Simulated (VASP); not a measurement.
Ni3Pt, 4 atoms in the cell. Symmetry: I4/mmm, No. 139, tetragonal system. The conventional cell has a = 3.630 Å, b = 3.630 Å, c = 7.207 Å, α = 90.00°, β = 90.00°, γ = 90.00°. Ni (site symmetry -4m2) has 8 Ni at 2.56 to 2.57 Å and 4 Pt at 2.56 Å as nearest neighbours. Ni (site symmetry 4/mmm) has 8 Ni at 2.56 Å and 4 Pt at 2.57 Å as nearest neighbours. Pt (site symmetry 4/mmm) has 12 Ni at 2.56 to 2.57 Å as nearest neighbours. The cell comes from a database or a generator and needn't be the stable form of this composition.

```yaml
Program: VASP 6.6.1
Task: single point
Functional: PBE
Potentials_or_basis: VASP PAW PBE potentials, release 64 (Ni, Pt)
Cutoff: 520 eV
k_mesh: 8 × 8 × 8
Occupations: gaussian, width 0.1 eV
Spin: collinear spin, typed start
Starting_moments: "[2.0, 2.0, 2.0, 1.0] μB"
Dipole_correction: no
Further_INCAR_settings: ALGO = Normal; EDIFF = 1e-06; NBANDS = 32
```

Potentials or basis: VASP PAW PBE potentials, release 64 (Ni, Pt).

Launch:

```bash
$ cat potpaw_PBE.64/Ni/POTCAR potpaw_PBE.64/Pt/POTCAR > POTCAR
$ mpirun -np 1 vasp_std > vasp.out
```

Hardware: 1 thread of Intel(R) Xeon(R) Platinum 8259CL CPU @ 2.50GHz (Skylake/Cascade Lake), with other jobs on the host.

Estimate the wall time of this run.

Wall time 3.7 min on 1 thread of Intel(R) Xeon(R) Platinum 8259CL CPU @ 2.50GHz (Skylake/Cascade Lake), with other jobs on the host, peak memory 0.33 GiB. Counts: scf iterations 16, k points 59.
